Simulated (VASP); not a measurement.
# CoGe (P2_13) in VASP: single point with PBEsol

Aim: the single point of CoGe with PBEsol.

All numbers are computed with VASP 6.6.1; they aren't measurements. Logs are shortened: lines on timing, memory, paths and dates and some standing lists are left out, and cuts for length are marked.

## (1) The crystal as given

It takes space group P2_13 (No. 198, cubic). Conventional cell: a = 4.579 Å, b = 4.579 Å, c = 4.579 Å, α = 90.00°, β = 90.00°, γ = 90.00°. Co (site symmetry 3) has 7 Ge at 2.36 to 2.57 Å as nearest neighbours. Ge (site symmetry 3) has 7 Co at 2.36 to 2.57 Å as nearest neighbours.

The cell is a database's computed one.

## (2) Single point, PBEsol

File INCAR:

```
SYSTEM = CoGe
PREC = Accurate
ENCUT = 520
EDIFF = 1E-6
ISMEAR = 0
SIGMA = 0.1
LREAL = .FALSE.
LASPH = .TRUE.
NELM = 60
ALGO = Normal
ISIF = 2
LWAVE = .FALSE.
LCHARG = .FALSE.
GGA = PS
NBANDS = 56
```

File KPOINTS:

```
Automatic mesh
0
G
  6 6 6
  0 0 0
```

File POSCAR:

```
CoGe
1.0
    4.5794746600      0.0000000000      0.0000000000
    0.0000000000      4.5794746600      0.0000000000
    0.0000000000      0.0000000000      4.5794746600
Co Ge
4 4
Direct
    0.1368306200      0.1368306200      0.1368306200
    0.3631693800      0.8631693800      0.6368306200
    0.6368306200      0.3631693800      0.8631693800
    0.8631693800      0.6368306200      0.3631693800
    0.8398082100      0.8398082100      0.8398082100
    0.6601917900      0.1601917900      0.3398082100
    0.3398082100      0.6601917900      0.1601917900
    0.1601917900      0.3398082100      0.6601917900
```

Potentials or basis: VASP PAW PBE potentials, release 64 (Co, Ge_d).

Command:

```bash
cat potpaw_PBE.64/Co/POTCAR potpaw_PBE.64/Ge_d/POTCAR > POTCAR
mpirun -np 1 vasp_std > vasp.out
```

OUTCAR:

```text
SYSTEM = CoGe
   PREC = Accurate
   ENCUT = 520
   EDIFF = 1E-6
   ISMEAR = 0
   LREAL = .FALSE.
   LASPH = .TRUE.
   NELM = 60
   ISIF = 2
   GGA = PS

 ion  position               nearest neighbor table
   1  0.137  0.137  0.137-   5 2.36   6 2.37   7 2.37   8 2.37   6 2.57   7 2.57   8 2.57   3 2.81
                             4 2.81   2 2.81   2 2.81   4 2.81   3 2.81
   2  0.363  0.863  0.637-   6 2.36   5 2.37   7 2.37   8 2.37   5 2.57   8 2.57   7 2.57   1 2.81
                             1 2.81   3 2.81   3 2.81   4 2.81   4 2.81
   3  0.637  0.363  0.863-   7 2.36   6 2.37   5 2.37   8 2.37   8 2.57   6 2.57   5 2.57   1 2.81
                             4 2.81   2 2.81   2 2.81   4 2.81   1 2.81
   4  0.863  0.637  0.363-   8 2.36   6 2.37   7 2.37   5 2.37   7 2.57   5 2.57   6 2.57   1 2.81
                             3 2.81   2 2.81   1 2.81   2 2.81   3 2.81
   5  0.840  0.840  0.840-   1 2.36   2 2.37   3 2.37   4 2.37   2 2.57   3 2.57   4 2.57   6 2.84
                             7 2.84   8 2.84   6 2.84   8 2.84   7 2.84
   6  0.660  0.160  0.340-   2 2.36   1 2.37   3 2.37   4 2.37   1 2.57   4 2.57   3 2.57   8 2.84
                             5 2.84   5 2.84   7 2.84   7 2.84   8 2.84
   7  0.340  0.660  0.160-   3 2.36   2 2.37   1 2.37   4 2.37   4 2.57   2 2.57   1 2.57   8 2.84
                             5 2.84   8 2.84   6 2.84   6 2.84   5 2.84
   8  0.160  0.340  0.660-   4 2.36   2 2.37   3 2.37   1 2.37   3 2.57   1 2.57   2 2.57   7 2.84
                             5 2.84   7 2.84   5 2.84   6 2.84   6 2.84

  LATTYP: Found a simple cubic cell.
 ALAT       =     4.5794746600

  Lattice vectors:

 A1 = (   4.5794746600,   0.0000000000,   0.0000000000)
 A2 = (   0.0000000000,   4.5794746600,   0.0000000000)
 A3 = (   0.0000000000,   0.0000000000,   4.5794746600)

Analysis of symmetry for initial positions (statically):
=====================================================================
 Subroutine PRICEL returns:
 Original cell was already a primitive cell.

 Routine SETGRP: Setting up the symmetry group for a
 simple cubic supercell.

 Subroutine GETGRP returns: Found 12 space group operations
 (whereof  3 operations were pure point group operations)
 out of a pool of 48 trial point group operations.

The static configuration has the point symmetry C_3 .
 The point group associated with its full space group is T   .

Analysis of symmetry for dynamics (positions and initial velocities):
=====================================================================
 Subroutine PRICEL returns:
 Original cell was already a primitive cell.

 Routine SETGRP: Setting up the symmetry group for a
 simple cubic supercell.

 Subroutine GETGRP returns: Found 12 space group operations
 (whereof  3 operations were pure point group operations)
 out of a pool of 48 trial point group operations.

The dynamic configuration has the point symmetry C_3 .
 The point group associated with its full space group is T   .

 Subroutine INISYM returns: Found 12 space group operations
 (whereof  3 operations are pure point group operations),
 and found     1 'primitive' translations

----------------------------------------------------------------------------------------

                                     Primitive cell

  volume of cell :      96.0389

  direct lattice vectors                    reciprocal lattice vectors
     4.579474660  0.000000000  0.000000000     0.218365659  0.000000000  0.000000000
     0.000000000  4.579474660  0.000000000     0.000000000  0.218365659  0.000000000
     0.000000000  0.000000000  4.579474660     0.000000000  0.000000000  0.218365659

  length of vectors
     4.579474660  4.579474660  4.579474660     0.218365659  0.218365659  0.218365659

  position of ions in fractional coordinates (direct lattice)
     0.136830620  0.136830620  0.136830620
     0.363169380  0.863169380  0.636830620
     0.636830620  0.363169380  0.863169380
     0.863169380  0.636830620  0.363169380
     0.839808210  0.839808210  0.839808210
     0.660191790  0.160191790  0.339808210
     0.339808210  0.660191790  0.160191790
     0.160191790  0.339808210  0.660191790

  ion indices of the primitive-cell ions
   primitive index   ion index
                 1           1
                 2           2
                 3           3
                 4           4
                 5           5
                 6           6
                 7           7
                 8           8

----------------------------------------------------------------------------------------

 KPOINTS: Automatic mesh

Automatic generation of k-mesh.
 Grid dimensions read from file:
 generate k-points for:    6    6    6

 Generating k-lattice:

  Cartesian coordinates                     Fractional coordinates (reciprocal lattice)
     0.036394276  0.000000000  0.000000000     0.166666667  0.000000000  0.000000000
     0.000000000  0.036394276  0.000000000     0.000000000  0.166666667  0.000000000
     0.000000000  0.000000000  0.036394276     0.000000000  0.000000000  0.166666667

  Length of vectors
     0.036394276  0.036394276  0.036394276

  Shift w.r.t. Gamma in fractional coordinates (k-lattice)
     0.000000000  0.000000000  0.000000000

 Subroutine IBZKPT returns following result:
 ===========================================

 Found     24 irreducible k-points:

 Following reciprocal coordinates:
            Coordinates               Weight
  0.000000  0.000000  0.000000      1.000000
  0.166667  0.000000  0.000000      6.000000
  0.333333  0.000000  0.000000      6.000000
  0.500000  0.000000  0.000000      3.000000
  0.166667  0.166667  0.000000     12.000000
  0.333333  0.166667  0.000000     12.000000
[... 16 lines left out ...]
  0.500000  0.500000  0.333333      6.000000
  0.500000  0.500000  0.500000      1.000000
   k-points           NKPTS =     24   k-points in BZ     NKDIM =     24   number of bands    NBANDS=     56
   number of dos      NEDOS =    301   number of ions     NIONS =      8
   total plane-waves  NPLWV =  46656
   dimension x,y,z NGX =    36 NGY =   36 NGZ =   36
   dimension x,y,z NGXF=    72 NGYF=   72 NGZF=   72
   ions per type =               4   4
   NGX,Y,Z   is equivalent  to a cutoff of  13.07, 13.07, 13.07 a.u.
   NGXF,Y,Z  is equivalent  to a cutoff of  26.14, 26.14, 26.14 a.u.
 SYSTEM =  CoGe
   PREC   = accura    normal or accurate (medium, high low for compatibility)
   ISTART =      0    job   : 0-new  1-cont  2-samecut
   ICHARG =      2    charge: 1-file 2-atom 10-const
   ISPIN  =      1    spin polarized calculation?
   LNONCOLLINEAR =      F non collinear calculations
   LSORBIT =      F    spin-orbit coupling
   LASPH  =      T    aspherical Exc in radial PAW
   ENCUT  =  520.0 eV  38.22 Ry    6.18 a.u.   8.51  8.51  8.51*2*pi/ulx,y,z
   NELM   =     60;   NELMIN=  2; NELMDL= -5     # of ELM steps
   EDIFF  = 0.1E-05   stopping-criterion for ELM
   LREAL  =      F    real-space projection
   EDIFFG = 0.1E-04   stopping-criterion for IOM
   NSW    =      0    number of steps for IOM
   IBRION =     -1    ionic relax: 0-MD 1-quasi-New 2-CG
   NFREE  =      0    steps in history (QN), initial steepest desc. (CG)
   ISIF   =      2    stress and relaxation
   ISYM   =      2    0-nonsym 1-usesym 2-fastsym
   POTIM  = 0.5000    time-step for ionic-motion
   TEBEG  =    0.0;   TEEND  =   0.0 temperature during run
   PSTRESS=    0.0 pullay stress
   NELECT =      92.0000    total number of electrons
   NUPDOWN=      -1.0000    fix difference up-down
   EMIN   =  10.00;   EMAX   =-10.00  energy-range for DOS
   EFERMI =   0.00;   METHOD = LEGACY
   ISMEAR =     0;   SIGMA  =   0.10  broadening in eV -4-tet -1-fermi 0-gaus
   EFERMI_NEDOS =   21; number of points for ismear=-14 and -15
   IALGO  =     38    algorithm
   IMIX   =      4    mixing-type and parameters
     AMIX     =   0.40;   BMIX     =  1.00
     AMIX_MAG =   1.60;   BMIX_MAG =  1.00
  volume/ion in A,a.u.               =      12.00        81.01
  Fermi-wavevector in a.u.,A,eV,Ry     =   1.613820  3.049678 35.435220  2.604415
  Thomas-Fermi vector in A             =   2.708828
   LORBIT       =      0    0 simple, 1 ext, 2 COOP (PROOUT), +10 PAW based schemes
   GGA     = PS    functional components
   LHFCALC =     F    Hartree Fock is set to
   AEXX    =    0.0000 exact exchange contribution
   IVDW    =     0    specifies the selected vdW correction
   LEPSILON=     F    determine dielectric tensor
   LRPA    =     F    only Hartree local field effects (RPA)
 non-spin polarized calculation
 Gauss-broadening in eV      SIGMA  =   0.10
  energy-cutoff  :      520.00
  volume of cell :       96.04
 maximum number of plane-waves:      2624
 NGX is ok and might be reduce to    36
   NGX = 17   NGY = 17   NGZ = 17

 number of electron      92.0000083 magnetization

 Free energy of the ion-electron system (eV)
  ---------------------------------------------------
  ext. energy  EPLUGINS =         0.00000000
  ---------------------------------------------------
  free energy    TOTEN  =       -53.13058439 eV

  energy without entropy =      -53.12033759  energy(sigma->0) =      -53.12546099

 E-fermi :  10.5100     XC(G=0): -13.4392

 val. band max:       10.4981643008   @ k =   0.5000   0.5000   0.0000
 cond. band min:      10.5275288505   @ k =   0.5000   0.5000   0.3333
 fundamental gap:      0.0293645497
 Fermi energy:        10.5099591583

 k-point     1 :       0.0000    0.0000    0.0000
  band No.  band energies     occupation
      1     -14.2501      2.00000
      2     -14.2501      2.00000
      3     -14.2501      2.00000
      4     -14.2065      2.00000
      5     -14.2065      2.00000
      6     -14.2065      2.00000
[... 48 lines left out ...]
     55      14.0207      0.00000
     56      15.3330      0.00000

 k-point     2 :       0.1667    0.0000    0.0000
  band No.  band energies     occupation
      1     -14.2521      2.00000
      2     -14.2486      2.00000
      3     -14.2486      2.00000
      4     -14.2100      2.00000
      5     -14.2035      2.00000
      6     -14.2008      2.00000
[... 48 lines left out ...]
     55      14.4881      0.00000
     56      15.9805      0.00000

 k-point     3 :       0.3333    0.0000    0.0000
  band No.  band energies     occupation
      1     -14.2512      2.00000
      2     -14.2459      2.00000
      3     -14.2441      2.00000
      4     -14.2220      2.00000
      5     -14.2009      2.00000
      6     -14.1931      2.00000
[... 1172 lines left out ...]
 k-point    23 :       0.5000    0.5000    0.3333
  band No.  band energies     occupation
      1     -14.2345      2.00000
      2     -14.2345      2.00000
      3     -14.2243      2.00000
      4     -14.2243      2.00000
      5     -14.2146      2.00000
      6     -14.2146      2.00000
[... 48 lines left out ...]
     55      16.5133      0.00000
     56      16.5133      0.00000

 k-point    24 :       0.5000    0.5000    0.5000
  band No.  band energies     occupation
      1     -14.2203      2.00000
      2     -14.2203      2.00000
      3     -14.2203      2.00000
      4     -14.2203      2.00000
      5     -14.2194      2.00000
      6     -14.2194      2.00000
[... 48 lines left out ...]
     55      16.0960      0.00000
     56      16.0960      0.00000

------------------------ aborting loop because EDIFF is reached ----------------------------------------

  FORCE on cell =-STRESS in cart. coord.  units (eV):
  Direction    XX          YY          ZZ          XY          YZ          ZX
  --------------------------------------------------------------------------------------
  -------------------------------------------------------------------------------------
  Total       -0.6430748     -0.6430748     -0.6430748      0.0000000      0.0000000      0.0000000
  in kB      -10.7281565    -10.7281565    -10.7281565      0.0000000      0.0000000      0.0000000
  external PRESSURE =     -10.7281565 kB  Pullay stress =       0.0000000 kB

 VOLUME and BASIS-vectors are now :
 -----------------------------------------------------------------------------
  energy-cutoff  :      520.00
  volume of cell :       96.04
      direct lattice vectors                 reciprocal lattice vectors
     4.579474660  0.000000000  0.000000000     0.218365659  0.000000000  0.000000000
     0.000000000  4.579474660  0.000000000     0.000000000  0.218365659  0.000000000
     0.000000000  0.000000000  4.579474660     0.000000000  0.000000000  0.218365659

 POSITION                                       TOTAL-FORCE (eV/Angst)
 -----------------------------------------------------------------------------------
      0.62661      0.62661      0.62661         0.023638      0.023638      0.023638
      1.66312      3.95286      2.91635        -0.023638     -0.023638      0.023638
      2.91635      1.66312      3.95286         0.023638     -0.023638     -0.023638
      3.95286      2.91635      1.66312        -0.023638      0.023638     -0.023638
      3.84588      3.84588      3.84588        -0.002369     -0.002369     -0.002369
      3.02333      0.73359      1.55614         0.002369      0.002369     -0.002369
      1.55614      3.02333      0.73359        -0.002369      0.002369      0.002369
      0.73359      1.55614      3.02333         0.002369     -0.002369      0.002369
 -----------------------------------------------------------------------------------
    total drift:                               -0.000001     -0.000000     -0.000000

  FREE ENERGIE OF THE ION-ELECTRON SYSTEM (eV)
  ---------------------------------------------------
  free  energy   TOTEN  =       -53.1305843950 eV

  energy  without entropy=      -53.1203375890  energy(sigma->0) =      -53.12546099
```

Wall time 5.1 min (1 thread of AMD EPYC 7R13, shared host); peak memory 0.22 GiB.

What came out:

* Free energy: -53.1306 eV
* Pressure: -1.1 GPa
* Largest force: 0.041 eV/Å
* Band gap on the k mesh: none (metal or under the smearing width)

Forces on the atoms (eV/Å):
```
Co   0.024  0.024  0.024
Co  -0.024 -0.024  0.024
Co   0.024 -0.024 -0.024
Co  -0.024  0.024 -0.024
Ge  -0.002 -0.002 -0.002
Ge   0.002  0.002 -0.002
Ge  -0.002  0.002  0.002
Ge   0.002 -0.002  0.002
```

Caveat: the PAW data sets were made with another functional, which shifts forces and pressure a little. Spin polarisation is off, so any magnetic state and its effect on volume and gap are missing.
